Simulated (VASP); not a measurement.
# Ta3Ru (Cmmm) in VASP: further runs

Ta3Ru is run at these levels: PBEsol; tasks: single point.

Everything below comes from runs of VASP 6.6.1. Logs are shortened: lines on timing, memory, paths and dates and some standing lists are left out, and cuts for length are marked.

## 1. The cell of the first run

The structure is orthorhombic, space group Cmmm (No. 65). Conventional cell: a = 3.204 Å, b = 4.543 Å, c = 8.746 Å, α = 90.00°, β = 90.00°, γ = 90.00°. Within 3.5 Å of Ta (site symmetry mm2) lie 4 Ru at 2.62 to 3.07 Å and 10 Ta at 2.78 to 3.24 Å. Within 3.7 Å of Ta (site symmetry mmm) lie 14 Ta at 2.78 to 3.24 Å. Ru (site symmetry mmm) has 8 Ta at 2.62 to 3.07 Å and 6 Ru at 2.78 to 3.20 Å within 3.5 Å.

## 2. Single point, PBEsol (strain -0.0200 x Voigt [1, 1, 0, 0, 0, 0])

INCAR

```
ALGO = Fast
EDIFF = 1E-6
ENCUT = 520
GGA = PS
ISIF = 2
ISMEAR = 0
LASPH = T
LCHARG = T
LELF = T
LREAL = F
LVHAR = T
LWAVE = F
NBANDS = 32
NELM = 80
PREC = Accurate
SIGMA = 0.15
```

KPOINTS

```
k-points
0
Gamma
  18 18 6
```

POSCAR

```
Ta3Ru
1.0
    1.6019298476     -2.2716860094      0.0000000000
    1.6019298476      2.2716860094      0.0000000000
    0.0000000000      0.0000000000      8.7457723147
Ta Ru
3 1
Direct
    0.5000000000      0.5000000000      0.7635524492
    0.0000000000      0.0000000000      0.5000000000
    0.5000000000      0.5000000000      0.2364475508
    0.0000000000      0.0000000000      0.0000000000
```

Potentials or basis: VASP PAW PBE potentials, release 64 (Ta_pv, Ru_pv).

Command:

```
$ cat potpaw_PBE.64/Ta_pv/POTCAR potpaw_PBE.64/Ru_pv/POTCAR > POTCAR
$ mpirun -np 1 vasp_std > vasp.out
```

OUTCAR:

```text
EDIFF = 1E-6
   ENCUT = 520
   GGA = PS
   ISIF = 2
   ISMEAR = 0
   LASPH = T
   LREAL = F
   NELM = 80
   PREC = Accurate

 ion  position               nearest neighbor table
   1  0.500  0.500  0.764-   4 2.62   4 2.62   2 2.81   2 2.81   4 3.07   4 3.07   2 3.24   2 3.24

   2  0.000  0.000  0.500-   1 2.81   3 2.81   1 2.81   3 2.81   1 3.24   3 3.24   1 3.24   3 3.24

   3  0.500  0.500  0.236-   4 2.62   4 2.62   2 2.81   2 2.81   4 3.07   4 3.07   2 3.24   2 3.24

   4  0.000  0.000  0.000-   1 2.62   3 2.62   1 2.62   3 2.62   1 3.07   3 3.07   1 3.07   3 3.07

  LATTYP: Found a base centered orthorhombic cell.
 ALAT       =     3.2038596952
 B/A-ratio  =     1.4180933159
 C/A-ratio  =     2.7297613337

  Lattice vectors:

 A1 = (   1.6019298476,  -2.2716860094,   0.0000000000)
 A2 = (   1.6019298476,   2.2716860094,   0.0000000000)
 A3 = (   0.0000000000,   0.0000000000,   8.7457723147)

Analysis of symmetry for initial positions (statically):
=====================================================================
 Subroutine PRICEL returns:
 Original cell was already a primitive cell.

 Routine SETGRP: Setting up the symmetry group for a
 base centered orthorhombic supercell.

 Subroutine GETGRP returns: Found  8 space group operations
 (whereof  8 operations were pure point group operations)
 out of a pool of  8 trial point group operations.

The static configuration has the point symmetry D_2h.

Analysis of symmetry for dynamics (positions and initial velocities):
=====================================================================
 Subroutine PRICEL returns:
 Original cell was already a primitive cell.

 Routine SETGRP: Setting up the symmetry group for a
 base centered orthorhombic supercell.

 Subroutine GETGRP returns: Found  8 space group operations
 (whereof  8 operations were pure point group operations)
 out of a pool of  8 trial point group operations.

The dynamic configuration has the point symmetry D_2h.

 Subroutine INISYM returns: Found  8 space group operations
 (whereof  8 operations are pure point group operations),
 and found     1 'primitive' translations

----------------------------------------------------------------------------------------

[... 87 lines left out ...]
   PREC   = accura    normal or accurate (medium, high low for compatibility)
   ISTART =      0    job   : 0-new  1-cont  2-samecut
   ICHARG =      2    charge: 1-file 2-atom 10-const
   ISPIN  =      1    spin polarized calculation?
   LNONCOLLINEAR =      F non collinear calculations
   LSORBIT =      F    spin-orbit coupling
   LASPH  =      T    aspherical Exc in radial PAW
   ENCUT  =  520.0 eV  38.22 Ry    6.18 a.u.   5.17  5.17 16.26*2*pi/ulx,y,z
   NELM   =     80;   NELMIN=  2; NELMDL= -5     # of ELM steps
   EDIFF  = 0.1E-05   stopping-criterion for ELM
   LREAL  =      F    real-space projection
[... 7 lines left out ...]
   TEBEG  =    0.0;   TEEND  =   0.0 temperature during run
   PSTRESS=    0.0 pullay stress
   NELECT =      47.0000    total number of electrons
   NUPDOWN=      -1.0000    fix difference up-down
   EMIN   =  10.00;   EMAX   =-10.00  energy-range for DOS
   EFERMI =   0.00;   METHOD = LEGACY
   ISMEAR =     0;   SIGMA  =   0.15  broadening in eV -4-tet -1-fermi 0-gaus
   EFERMI_NEDOS =   21; number of points for ismear=-14 and -15
   IALGO  =     68    algorithm
   IMIX   =      4    mixing-type and parameters
     AMIX     =   0.40;   BMIX     =  1.00
     AMIX_MAG =   1.60;   BMIX_MAG =  1.00
  volume/ion in A,a.u.               =      15.91       107.39
  Fermi-wavevector in a.u.,A,eV,Ry     =   1.479679  2.796188 29.789269  2.189449
  Thomas-Fermi vector in A             =   2.593807
   LORBIT       =      0    0 simple, 1 ext, 2 COOP (PROOUT), +10 PAW based schemes
   GGA     = PS    functional components
   LHFCALC =     F    Hartree Fock is set to
   AEXX    =    0.0000 exact exchange contribution
   IVDW    =     0    specifies the selected vdW correction
   LEPSILON=     F    determine dielectric tensor
   LRPA    =     F    only Hartree local field effects (RPA)
 non-spin polarized calculation
 RMM-DIIS sequential band-by-band and
 Gauss-broadening in eV      SIGMA  =   0.15
  energy-cutoff  :      520.00
  volume of cell :       63.65
 maximum number of plane-waves:      1742
 NGX is ok and might be reduce to    24
   NGX = 11   NGY = 11   NGZ = 33

 number of electron      46.9999997 magnetization

 Free energy of the ion-electron system (eV)
  ---------------------------------------------------
  ext. energy  EPLUGINS =         0.00000000
  ---------------------------------------------------
  free energy    TOTEN  =       -48.13058480 eV

  energy without entropy =      -48.08623647  energy(sigma->0) =      -48.10841063

 E-fermi :   7.6034     XC(G=0): -13.3678

 val. band max:        7.6029150901   @ k =   0.5000   0.5000   0.1667
 cond. band min:       7.6053100116   @ k =  -0.4444   0.2778   0.0000
 fundamental gap:      0.0023949214
 Fermi energy:         7.6034405449

 k-point     1 :       0.0000    0.0000    0.0000
  band No.  band energies     occupation
      1     -35.3169      2.00000
      2     -35.0790      2.00000
      3     -34.8483      2.00000
      4     -26.6867      2.00000
      5     -26.3761      2.00000
      6     -25.8379      2.00000
[... 829 lines left out ...]
     31      11.1494      0.00000
     32      11.6000      0.00000

 [... further k-points ...]

------------------------ aborting loop because EDIFF is reached ----------------------------------------

  FORCE on cell =-STRESS in cart. coord.  units (eV):
  Direction    XX          YY          ZZ          XY          YZ          ZX
  --------------------------------------------------------------------------------------
  -------------------------------------------------------------------------------------
  Total        4.2851762      4.6233171      3.4828020     -0.0000000      0.0000000      0.0000000
  in kB      107.8597241    116.3708769     87.6636213     -0.0000000      0.0000000      0.0000000
  external PRESSURE =     103.9647408 kB  Pullay stress =       0.0000000 kB

 VOLUME and BASIS-vectors are now :
 -----------------------------------------------------------------------------
  energy-cutoff  :      520.00
  volume of cell :       63.65
      direct lattice vectors                 reciprocal lattice vectors
     1.601929848 -2.271686009  0.000000000     0.312123531 -0.220100840  0.000000000
     1.601929848  2.271686009  0.000000000     0.312123531  0.220100840  0.000000000
     0.000000000  0.000000000  8.745772315     0.000000000  0.000000000  0.114340960

 POSITION                                       TOTAL-FORCE (eV/Angst)
 -----------------------------------------------------------------------------------
      1.60193      0.00000      6.67786         0.000000      0.000000     -0.099818
      0.00000      0.00000      4.37289        -0.000000     -0.000000      0.000000
      1.60193      0.00000      2.06792         0.000000      0.000000      0.099818
      0.00000      0.00000      0.00000         0.000000      0.000000      0.000000
 -----------------------------------------------------------------------------------
    total drift:                                0.000000     -0.000000     -0.000000

  FREE ENERGIE OF THE ION-ELECTRON SYSTEM (eV)
  ---------------------------------------------------
  free  energy   TOTEN  =       -48.1305847975 eV

  energy  without entropy=      -48.0862364706  energy(sigma->0) =      -48.10841063
```

OSZICAR:

```text
N       E                     dE             d eps       ncg     rms          rms(c)
DAV:   1     0.484314193253E+03    0.48431E+03   -0.25899E+04 23304   0.154E+03
DAV:   2    -0.324426094469E+02   -0.51676E+03   -0.49896E+03 25856   0.478E+02
DAV:   3    -0.505794304569E+02   -0.18137E+02   -0.17429E+02 28608   0.859E+01
DAV:   4    -0.509108645923E+02   -0.33143E+00   -0.32965E+00 27128   0.108E+01
DAV:   5    -0.509189614249E+02   -0.80968E-02   -0.80915E-02 29152   0.146E+00    0.322E+01
RMM:   6    -0.543053860592E+02   -0.33864E+01   -0.15348E+01 27536   0.188E+01    0.197E+01
RMM:   7    -0.495887401802E+02    0.47166E+01   -0.67197E+00 26713   0.124E+01    0.143E+01
RMM:   8    -0.481350479366E+02    0.14537E+01   -0.15680E+00 23986   0.752E+00    0.315E+00
RMM:   9    -0.481335242037E+02    0.15237E-02   -0.17313E-01 28167   0.182E+00    0.259E+00
RMM:  10    -0.481963658443E+02   -0.62842E-01   -0.89706E-02 26799   0.152E+00    0.266E+00
RMM:  11    -0.481352441768E+02    0.61122E-01   -0.55689E-02 26428   0.127E+00    0.934E-01
RMM:  12    -0.481312759016E+02    0.39683E-02   -0.13524E-02 29199   0.501E-01    0.316E-01
RMM:  13    -0.481308437061E+02    0.43220E-03   -0.33061E-03 30310   0.253E-01    0.177E-01
RMM:  14    -0.481305699869E+02    0.27372E-03   -0.10833E-03 29566   0.169E-01    0.469E-02
RMM:  15    -0.481305800206E+02   -0.10034E-04   -0.43359E-04 31013   0.919E-02    0.169E-02
RMM:  16    -0.481305828588E+02   -0.28382E-05   -0.69934E-05 29159   0.398E-02    0.130E-02
RMM:  17    -0.481305853879E+02   -0.25291E-05   -0.21652E-05 29678   0.208E-02    0.859E-03
RMM:  18    -0.481305847975E+02    0.59037E-06   -0.34425E-06 21848   0.964E-03
   1 F= -.48130585E+02 E0= -.48108411E+02  d E =-.443483E-01
```

stdout:

```text
POSCAR found type information on POSCAR TaRu
 POSCAR found :  2 types and       4 ions
 scaLAPACK will be used
 -----------------------------------------------------------------------------
|                                                                             |
|                                                                             |
|     You enforced a specific xc type in the INCAR file but a different       |
|     I HOPE YOU KNOW WHAT YOU ARE DOING!                                     |
|                                                                             |
 -----------------------------------------------------------------------------

 LDA part: xc-table for (Slater+PW92), standard interpolation
 POSCAR, INCAR and KPOINTS ok, starting setup
 FFT: planning ... GRIDC
 FFT: planning ... GRID_SOFT
 FFT: planning ... GRID
 WAVECAR not read
 entering main loop
```

Run time: 13 min. Hardware: 1 thread of Intel Xeon Platinum 8488C (Sapphire Rapids), shared host; peak memory 0.68 GiB.

What came out:

| Item | Value |
| --- | --- |
| Free energy | -48.1306 eV |
| Pressure | 10.4 GPa |
| Largest force | 0.100 eV/Å |
| Band gap on the k mesh | zero (an odd number of electrons rules out a gap without spin polarisation) |

Forces in eV/Å, atoms in the order of the input:
```
Ta   0.000  0.000 -0.100
Ta   0.000  0.000  0.000
Ta   0.000  0.000  0.100
Ru   0.000  0.000  0.000
```

Caveat: the cell differs from its parent crystal (strain -0.0200 x Voigt [1, 1, 0, 0, 0, 0]); the cell stands under pressure; the PAW data sets were made with another functional, which shifts forces and pressure a little; spin-orbit coupling is left out, which moves the levels of the heavy elements.

## 3. Single point, PBEsol (strain -0.0100 x Voigt [1, 1, 0, 0, 0, 0])

INCAR

```
PREC     = Accurate       # precision mode
ENCUT    = 520            # plane-wave cutoff, eV
EDIFF    = 1E-7           # SCF threshold, eV
ISMEAR   = 0              # smearing method
SIGMA    = 0.15           # smearing width, eV
LREAL    = False          # projectors in reciprocal space
LASPH    = True           # aspherical terms in the spheres
NELM     = 60             # most SCF steps
ALGO     = Fast           # electronic algorithm
ISIF     = 2              # what is computed and relaxed
LWAVE    = False          # write WAVECAR
LCHARG   = False          # write CHGCAR
GGA      = PS             # functional
NBANDS   = 32             # bands
```

KPOINTS

```
Automatic mesh
0
Gamma
  18 18 6
```

POSCAR, as its differences from that of step 2:

```diff
@@ -2,4 +2,4 @@
 1.0
-    1.6019298476     -2.2716860094      0.0000000000
-    1.6019298476      2.2716860094      0.0000000000
+    1.6182760706     -2.2948664789      0.0000000000
+    1.6182760706      2.2948664789      0.0000000000
     0.0000000000      0.0000000000      8.7457723147
```

Potentials or basis: VASP PAW PBE potentials, release 64 (Ta_pv, Ru_pv).

Command:

```
$ cat potpaw_PBE.64/Ta_pv/POTCAR potpaw_PBE.64/Ru_pv/POTCAR > POTCAR
$ mpirun -np 1 vasp_std > vasp.out
```

OUTCAR:

```text
PREC = Accurate
   ENCUT = 520
   EDIFF = 1E-7
   ISMEAR = 0
   LREAL = False
   LASPH = True
   NELM = 60
   ISIF = 2
   GGA = PS

 ion  position               nearest neighbor table
   1  0.500  0.500  0.764-   4 2.63   4 2.63   2 2.82   2 2.82   4 3.09   4 3.09   2 3.25   2 3.25

   2  0.000  0.000  0.500-   1 2.82   3 2.82   1 2.82   3 2.82   1 3.25   3 3.25   1 3.25   3 3.25

   3  0.500  0.500  0.236-   4 2.63   4 2.63   2 2.82   2 2.82   4 3.09   4 3.09   2 3.25   2 3.25

[... 1045 lines left out ...]
  Direction    XX          YY          ZZ          XY          YZ          ZX
  --------------------------------------------------------------------------------------
  -------------------------------------------------------------------------------------
  Total        2.1808398      2.2690062      1.7742585      0.0000000      0.0000000      0.0000000
  in kB       53.7893317     55.9639130     43.7612063      0.0000000      0.0000000      0.0000000
  external PRESSURE =      51.1714836 kB  Pullay stress =       0.0000000 kB

 VOLUME and BASIS-vectors are now :
 -----------------------------------------------------------------------------
  energy-cutoff  :      520.00
  volume of cell :       64.96
      direct lattice vectors                 reciprocal lattice vectors
     1.618276071 -2.294866479  0.000000000     0.308970768 -0.217877600  0.000000000
     1.618276071  2.294866479  0.000000000     0.308970768  0.217877600  0.000000000
     0.000000000  0.000000000  8.745772315     0.000000000  0.000000000  0.114340960

 POSITION                                       TOTAL-FORCE (eV/Angst)
 -----------------------------------------------------------------------------------
      1.61828      0.00000      6.67786         0.000000     -0.000000     -0.049449
      0.00000      0.00000      4.37289        -0.000000     -0.000000     -0.000000
      1.61828      0.00000      2.06792         0.000000     -0.000000      0.049449
      0.00000      0.00000      0.00000        -0.000000      0.000000     -0.000000
 -----------------------------------------------------------------------------------
    total drift:                                0.000000     -0.000000     -0.000000

  FREE ENERGIE OF THE ION-ELECTRON SYSTEM (eV)
  ---------------------------------------------------
  free  energy   TOTEN  =       -48.1988823490 eV

  energy  without entropy=      -48.1546234424  energy(sigma->0) =      -48.17675290
```

stdout:

```text
POSCAR found type information on POSCAR TaRu
 POSCAR found :  2 types and       4 ions
 scaLAPACK will be used
 -----------------------------------------------------------------------------
|                                                                             |
|                                                                             |
|     You enforced a specific xc type in the INCAR file but a different       |
|     I HOPE YOU KNOW WHAT YOU ARE DOING!                                     |
|                                                                             |
 -----------------------------------------------------------------------------

 LDA part: xc-table for (Slater+PW92), standard interpolation
 POSCAR, INCAR and KPOINTS ok, starting setup
 FFT: planning ... GRIDC
 FFT: planning ... GRID_SOFT
 FFT: planning ... GRID
 WAVECAR not read
 entering main loop
WARNING in EDDRMM: call to ZHEGV failed, returncode =   6  3     30
WARNING in EDDRMM: call to ZHEGV failed, returncode =   8  4     30
```

Wall time 16 min (1 thread of Intel Xeon Platinum 8488C (Sapphire Rapids), shared host); peak memory 0.69 GiB.

What came out:

```yaml
Free_energy: -48.1989 eV
Pressure: 5.1 GPa
Largest_force: 0.049 eV/Å
Band_gap_on_the_k_mesh: zero (an odd number of electrons rules out a gap without spin polarisation)
```

Forces in eV/Å, atoms in the order of the input:
```
Ta   0.000  0.000 -0.049
Ta   0.000  0.000  0.000
Ta   0.000  0.000  0.049
Ru   0.000  0.000  0.000
```

Stress tensor (GPa, compression positive):
```
5.38 0.00 0.00
0.00 5.60 0.00
0.00 0.00 4.38
```

Levels at points of the mesh, in eV from the Fermi level:
| k point | band 21 | band 22 | band 23 | band 24 | band 25 | band 26 | band 27 | band 28 |
| --- | --- | --- | --- | --- | --- | --- | --- | --- |
| (0.00, 0.00, 0.00) | -1.08 | -0.99 | -0.43 | -0.21 | 0.25 | 0.89 | 2.10 | 2.19 |
| (0.50, 0.00, 0.00) | -1.36 | -1.14 | 0.01 | 0.08 | 1.45 | 1.63 | 3.09 | 3.39 |
| (0.50, 0.50, 0.00) | -0.14 | -0.04 | 0.65 | 1.25 | 1.28 | 1.77 | 3.42 | 4.07 |
| (0.00, 0.00, 0.50) | -0.56 | -0.53 | -0.43 | 0.00 | 0.24 | 0.95 | 0.99 | 1.21 |
| (0.50, 0.00, 0.50) | -0.59 | -0.54 | -0.16 | 0.38 | 0.40 | 0.72 | 3.45 | 3.60 |
| (0.50, 0.50, 0.50) | -0.59 | -0.48 | 0.60 | 1.25 | 2.49 | 3.05 | 3.14 | 3.80 |

Caveat: the cell differs from its parent crystal (strain -0.0100 x Voigt [1, 1, 0, 0, 0, 0]); the cell stands under pressure; the PAW data sets were made with another functional, which shifts forces and pressure a little; spin-orbit coupling is left out, which moves the levels of the heavy elements.

## 4. Single point, PBEsol (strain +0.0050 x Voigt [1, 1, 0, 0, 0, 0])

INCAR

```
SYSTEM = Ta3Ru
PREC = Accurate ; ENCUT = 520
EDIFF = 1E-6 ; ISMEAR = 0
SIGMA = 0.15 ; LREAL = .FALSE.
LASPH = .TRUE. ; NELM = 60
ALGO = Fast ; ISIF = 2
LWAVE = .FALSE. ; LCHARG = .FALSE.
GGA = PS ; NBANDS = 32
```

KPOINTS

```
regular mesh
0
G
  18 18 6
  0 0 0
```

POSCAR, as its differences from that of step 3:

```diff
@@ -2,4 +2,4 @@
 1.0
-    1.6182760706     -2.2948664789      0.0000000000
-    1.6182760706      2.2948664789      0.0000000000
+    1.6427954050     -2.3296371831      0.0000000000
+    1.6427954050      2.3296371831      0.0000000000
     0.0000000000      0.0000000000      8.7457723147
```

Command:

```
$ cat potpaw_PBE.64/Ta_pv/POTCAR potpaw_PBE.64/Ru_pv/POTCAR > POTCAR
$ mpirun -np 1 vasp_std > vasp.out
```

Run time: 15 min. Hardware: 1 thread of Intel Xeon Platinum 8259CL at 2.50GHz (Skylake/Cascade Lake), shared host; peak memory 0.71 GiB.

It converged, with:

```
Free energy            : -48.2190 eV
Pressure               : -1.9 GPa
Largest force          : 0.022 eV/Å
Band gap on the k mesh : zero (an odd number of electrons rules out a gap without spin polarisation)
```

Forces on the atoms (eV/Å):
```
Ta   0.000  0.000  0.022
Ta   0.000  0.000  0.000
Ta   0.000  0.000 -0.022
Ru   0.000  0.000  0.000
```

Stress tensor (GPa, compression positive):
```
-1.74  0.00  0.00
 0.00 -2.52  0.00
 0.00  0.00 -1.51
```

Levels at points of the mesh, in eV from the Fermi level:
```
           k point  band 20  band 21  band 22  band 23  band 24  band 25  band 26  band 27  band 28  band 29
(0.00, 0.00, 0.00)    -1.30    -1.00    -0.92    -0.45    -0.09     0.34     0.95     1.94     2.23     2.85
(0.50, 0.00, 0.00)    -1.70    -1.33    -1.11    -0.04     0.11     1.33     1.47     2.90     3.24     3.64
(0.50, 0.50, 0.00)    -2.55    -0.12    -0.07     0.60     1.09     1.12     1.74     3.46     4.04     4.99
(0.00, 0.00, 0.50)    -1.37    -0.48    -0.47    -0.45     0.09     0.34     1.02     1.05     1.05     3.18
(0.50, 0.00, 0.50)    -1.61    -0.63    -0.55    -0.15     0.33     0.33     0.64     3.22     3.44     3.56
(0.50, 0.50, 0.50)    -1.22    -0.61    -0.52     0.66     1.12     2.54     2.96     3.05     3.70     4.32
```

Caveat: the cell differs from its parent crystal (strain +0.0050 x Voigt [1, 1, 0, 0, 0, 0]); the PAW data sets were made with another functional, which shifts forces and pressure a little; spin-orbit coupling is left out, which moves the levels of the heavy elements.

(Part 1 of 2 ends here.)
